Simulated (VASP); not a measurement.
# GdTl (Pm-3m) in VASP: a series of runs

GdTl is run at these levels: LDA; tasks: electric field gradients.

Everything below comes from runs of VASP 6.6.1. Logs are shortened: lines on timing, memory, paths and dates and some standing lists are left out, and cuts for length are marked.

**1. The cell of the first run**

Symmetry: Pm-3m, No. 221, cubic system. Conventional cell: a = 3.814 Å, b = 3.814 Å, c = 3.814 Å, α = 90.00°, β = 90.00°, γ = 90.00°. Gd (site symmetry m-3m) has 8 Tl at 3.30 Å and 6 Gd at 3.81 Å within 4.3 Å. Tl (site symmetry m-3m) has 8 Gd at 3.30 Å and 6 Tl at 3.81 Å within 4.3 Å.

**2. Electric field gradients, LDA, collinear spin, ferromagnetic start**

Contents of INCAR:

```
PREC     = Accurate       # precision mode
ENCUT    = 520            # plane-wave cutoff, eV
EDIFF    = 1E-8           # SCF threshold, eV
ISMEAR   = -1             # smearing method
SIGMA    = 0.05           # smearing width, eV
LREAL    = F              # projectors in reciprocal space
LASPH    = T              # aspherical terms in the spheres
NELM     = 150            # most SCF steps
ALGO     = Normal         # electronic algorithm
ISIF     = 2              # what is computed and relaxed
LWAVE    = F              # write WAVECAR
LCHARG   = F              # write CHGCAR
ISPIN    = 2              # spin polarisation
MAGMOM   = 7 0            # initial moments
LORBIT   = 11             # projections on sites
LMAXMIX  = 6              # l up to which the mixer works
GGA      = CA             # functional
LEFG     = T            
NBANDS   = 26             # bands
```

Contents of KPOINTS:

```
Automatic mesh
0
Gamma
  10 10 10
```

Contents of POSCAR:

```
GdTl
1.0
    3.8135648500      0.0000000000      0.0000000000
    0.0000000000      3.8135648500      0.0000000000
    0.0000000000      0.0000000000      3.8135648500
Gd Tl
1 1
Direct
    0.0000000000      0.0000000000      0.0000000000
    0.5000000000      0.5000000000      0.5000000000
```

Potentials or basis: VASP PAW PBE potentials, release 64 (Gd, Tl_d).

On the command line:

```
> cat potpaw_PBE.64/Gd/POTCAR potpaw_PBE.64/Tl_d/POTCAR > POTCAR
> mpirun -np 1 vasp_std > vasp.out
```

OUTCAR:

```text
PREC = Accurate
   ENCUT = 520
   EDIFF = 1E-8
   ISMEAR = -1
   LREAL = F
   LASPH = T
   NELM = 150
   ISIF = 2
   ISPIN = 2
   LORBIT = 11
   GGA = CA

 ion  position               nearest neighbor table
   1  0.000  0.000  0.000-   2 3.30   2 3.30   2 3.30   2 3.30   2 3.30   2 3.30   2 3.30   2 3.30

   2  0.500  0.500  0.500-   1 3.30   1 3.30   1 3.30   1 3.30   1 3.30   1 3.30   1 3.30   1 3.30

  LATTYP: Found a simple cubic cell.
 ALAT       =     3.8135648500

  Lattice vectors:

 A1 = (   3.8135648500,   0.0000000000,   0.0000000000)
 A2 = (   0.0000000000,   3.8135648500,   0.0000000000)
 A3 = (   0.0000000000,   0.0000000000,   3.8135648500)

Analysis of symmetry for initial positions (statically):
=====================================================================
 Subroutine PRICEL returns:
 Original cell was already a primitive cell.

 Routine SETGRP: Setting up the symmetry group for a
 simple cubic supercell.

 Subroutine GETGRP returns: Found 48 space group operations
 (whereof 48 operations were pure point group operations)
 out of a pool of 48 trial point group operations.

The static configuration has the point symmetry O_h .

Analysis of symmetry for dynamics (positions and initial velocities):
=====================================================================
 Subroutine PRICEL returns:
 Original cell was already a primitive cell.

 Routine SETGRP: Setting up the symmetry group for a
 simple cubic supercell.

 Subroutine GETGRP returns: Found 48 space group operations
 (whereof 48 operations were pure point group operations)
 out of a pool of 48 trial point group operations.

The dynamic configuration has the point symmetry O_h .

Analysis of structural, dynamic, and magnetic symmetry:
=====================================================================
 Subroutine PRICEL returns:
 Original cell was already a primitive cell.

 Routine SETGRP: Setting up the symmetry group for a
 simple cubic supercell.

 Subroutine GETGRP returns: Found 48 space group operations
 (whereof 48 operations were pure point group operations)
 out of a pool of 48 trial point group operations.

The overall configuration has the point symmetry O_h .

 Subroutine INISYM returns: Found 48 space group operations
 (whereof 48 operations are pure point group operations),
 and found     1 'primitive' translations

----------------------------------------------------------------------------------------

                                     Primitive cell

  volume of cell :      55.4617

  direct lattice vectors                    reciprocal lattice vectors
     3.813564850  0.000000000  0.000000000     0.262221842  0.000000000  0.000000000
     0.000000000  3.813564850  0.000000000     0.000000000  0.262221842  0.000000000
     0.000000000  0.000000000  3.813564850     0.000000000  0.000000000  0.262221842

  length of vectors
     3.813564850  3.813564850  3.813564850     0.262221842  0.262221842  0.262221842

  position of ions in fractional coordinates (direct lattice)
     0.000000000  0.000000000  0.000000000
     0.500000000  0.500000000  0.500000000

  ion indices of the primitive-cell ions
   primitive index   ion index
                 1           1
                 2           2

----------------------------------------------------------------------------------------

 KPOINTS: Automatic mesh

Automatic generation of k-mesh.
 Grid dimensions read from file:
 generate k-points for:   10   10   10

 Generating k-lattice:
[... 54 lines left out ...]
   ISTART =      0    job   : 0-new  1-cont  2-samecut
   ICHARG =      2    charge: 1-file 2-atom 10-const
   ISPIN  =      2    spin polarized calculation?
   LNONCOLLINEAR =      F non collinear calculations
   LSORBIT =      F    spin-orbit coupling
   LASPH  =      T    aspherical Exc in radial PAW
   ENCUT  =  520.0 eV  38.22 Ry    6.18 a.u.   7.09  7.09  7.09*2*pi/ulx,y,z
   NELM   =    150;   NELMIN=  2; NELMDL= -5     # of ELM steps
   EDIFF  = 0.1E-07   stopping-criterion for ELM
   LREAL  =      F    real-space projection
   EDIFFG = 0.1E-06   stopping-criterion for IOM
   NSW    =      0    number of steps for IOM
   IBRION =     -1    ionic relax: 0-MD 1-quasi-New 2-CG
   NFREE  =      0    steps in history (QN), initial steepest desc. (CG)
   ISIF   =      2    stress and relaxation
   ISYM   =      2    0-nonsym 1-usesym 2-fastsym
   POTIM  = 0.5000    time-step for ionic-motion
   TEBEG  =    0.0;   TEEND  =   0.0 temperature during run
   PSTRESS=    0.0 pullay stress
   NELECT =      31.0000    total number of electrons
   NUPDOWN=      -1.0000    fix difference up-down
   EMIN   =  10.00;   EMAX   =-10.00  energy-range for DOS
   EFERMI =   0.00;   METHOD = LEGACY
   ISMEAR =    -1;   SIGMA  =   0.05  broadening in eV -4-tet -1-fermi 0-gaus
   EFERMI_NEDOS =   21; number of points for ismear=-14 and -15
   IALGO  =     38    algorithm
   IMIX   =      4    mixing-type and parameters
     AMIX     =   0.40;   BMIX     =  1.00
     AMIX_MAG =   1.60;   BMIX_MAG =  1.00
  volume/ion in A,a.u.               =      27.73       187.14
  Fermi-wavevector in a.u.,A,eV,Ry     =   1.348541  2.548374 24.743061  1.818564
  Thomas-Fermi vector in A             =   2.476202
   LORBIT       =     11    0 simple, 1 ext, 2 COOP (PROOUT), +10 PAW based schemes
   GGA     = CA    functional components
   LHFCALC =     F    Hartree Fock is set to
   AEXX    =    0.0000 exact exchange contribution
   IVDW    =     0    specifies the selected vdW correction
   LEPSILON=     F    determine dielectric tensor
   LRPA    =     F    only Hartree local field effects (RPA)
 spin polarized calculation
  energy-cutoff  :      520.00
  volume of cell :       55.46
 maximum number of plane-waves:      1510
   NGX = 15   NGY = 15   NGZ = 15

 number of electron      30.9999993 magnetization       7.1612730

 Free energy of the ion-electron system (eV)
  ---------------------------------------------------
  ext. energy  EPLUGINS =         0.00000000
  ---------------------------------------------------
  free energy    TOTEN  =       -15.61374575 eV

  energy without entropy =      -15.59704604  energy(sigma->0) =      -15.60539589

 E-fermi :   5.2840     XC(G=0): -10.8777

 val. band max:        5.2817117906   @ k =   0.5000   0.2000   0.0000
 cond. band min:       5.3111476205   @ k =   0.3000   0.2000   0.2000
 fundamental gap:      0.0294358299
 Fermi energy:         5.2840021062

 spin component 1

 k-point     1 :       0.0000    0.0000    0.0000
  band No.  band energies     occupation
      1     -39.6268      1.00000
      2     -17.1527      1.00000
      3     -17.1527      1.00000
      4     -17.1527      1.00000
      5      -6.2450      1.00000
      6      -6.2450      1.00000
[... 685 lines left out ...]
     25      11.9423      0.00000
     26      14.1300      0.00000

 [... further k-points ...]

 spin component 2

 k-point     1 :       0.0000    0.0000    0.0000
  band No.  band energies     occupation
      1     -36.7776      1.00000
      2     -15.0257      1.00000
      3     -15.0257      1.00000
      4     -15.0257      1.00000
      5      -6.2404      1.00000
      6      -6.2404      1.00000
[... 685 lines left out ...]
     25      12.6254      0.00000
     26      14.4386      0.00000

 [... further k-points ...]
[... 5 lines left out ...]
  --------------------------------------------------------------------------------------
  -------------------------------------------------------------------------------------
  Total       -1.2188134     -1.2188134     -1.2188134     -0.0000000     -0.0000000      0.0000000
  in kB      -35.2090573    -35.2090573    -35.2090573     -0.0000000     -0.0000000      0.0000000
  external PRESSURE =     -35.2090573 kB  Pullay stress =       0.0000000 kB

 VOLUME and BASIS-vectors are now :
 -----------------------------------------------------------------------------
  energy-cutoff  :      520.00
  volume of cell :       55.46
      direct lattice vectors                 reciprocal lattice vectors
     3.813564850  0.000000000  0.000000000     0.262221842  0.000000000  0.000000000
     0.000000000  3.813564850  0.000000000     0.000000000  0.262221842  0.000000000
     0.000000000  0.000000000  3.813564850     0.000000000  0.000000000  0.262221842

 POSITION                                       TOTAL-FORCE (eV/Angst)
 -----------------------------------------------------------------------------------
      0.00000      0.00000      0.00000         0.000000      0.000000      0.000000
      1.90678      1.90678      1.90678         0.000000      0.000000      0.000000
 -----------------------------------------------------------------------------------
    total drift:                                0.000000      0.000000      0.000000

  FREE ENERGIE OF THE ION-ELECTRON SYSTEM (eV)
  ---------------------------------------------------
  free  energy   TOTEN  =       -15.6137457488 eV

  energy  without entropy=      -15.5970460375  energy(sigma->0) =      -15.60539589

 Electric field gradients (V/A^2)
---------------------------------------------------------------------
 ion       V_xx      V_yy      V_zz      V_xy      V_xz      V_yz
---------------------------------------------------------------------
   1       0.000     0.000     0.000     0.000    -0.000     0.000
   2       0.000     0.000     0.000    -0.000     0.000    -0.000
---------------------------------------------------------------------

 Electric field gradients after diagonalization (V/A^2)
 (convention: |V_zz| > |V_xx| > |V_yy|)
----------------------------------------------------------------------
 ion       V_xx      V_yy      V_zz     asymmetry (V_yy - V_xx)/ V_zz
----------------------------------------------------------------------
   1       0.000     0.000     0.000      -0.307
   2       0.000     0.000     0.000      -0.042
----------------------------------------------------------------------

           NMR quadrupolar parameters

 Cq : quadrupolar parameter    Cq=e*Q*V_zz/h
 eta: asymmetry parameters     (V_yy - V_xx)/ V_zz
 Q  : nuclear electric quadrupole moment in mb (millibarn)
----------------------------------------------------------------------
 ion       Cq(MHz)       eta       Q (mb)
----------------------------------------------------------------------
   1       0.000      -0.307       1.000
   2       0.000      -0.042       1.000
----------------------------------------------------------------------

 total charge

# of ion       s       p       d       f       tot
--------------------------------------------------
    1        2.034   5.559   0.505   7.093  15.190
    2        1.083   0.674   9.600   0.000  11.357
--------------------------------------------------
tot          3.117   6.233  10.105   7.093  26.548

 magnetization (x)

# of ion       s       p       d       f       tot
--------------------------------------------------
    1       -0.000  -0.054   0.154   6.690   6.790
    2       -0.009  -0.006   0.005   0.000  -0.010
--------------------------------------------------
tot         -0.010  -0.060   0.159   6.690   6.780
```

It took 1.7 min on 1 thread of Intel Xeon 6975P-C (Granite Rapids), shared host; peak memory 0.26 GiB.

What came out:

* Free energy: -15.6137 eV
* Pressure: -3.5 GPa
* Net moment: 7.16 μB per cell
* Site moments: Gd +6.79; Tl -0.01 μB
* Largest electric field gradient by atom: under 0.05 V/Å² on every atom
* Valence electrons inside the program's atomic spheres: Gd 15.19; Tl 11.36

Caveat: the cell stands under tension; the PAW data sets were made with another functional, which shifts forces and pressure a little; spin-orbit coupling is left out, which moves the levels of the heavy elements; semilocal functionals describe open f shells poorly, which spoils levels, moments and volumes. The state reached can hang on the start; a lower one may exist.

(Continued in part 2 of 2.)
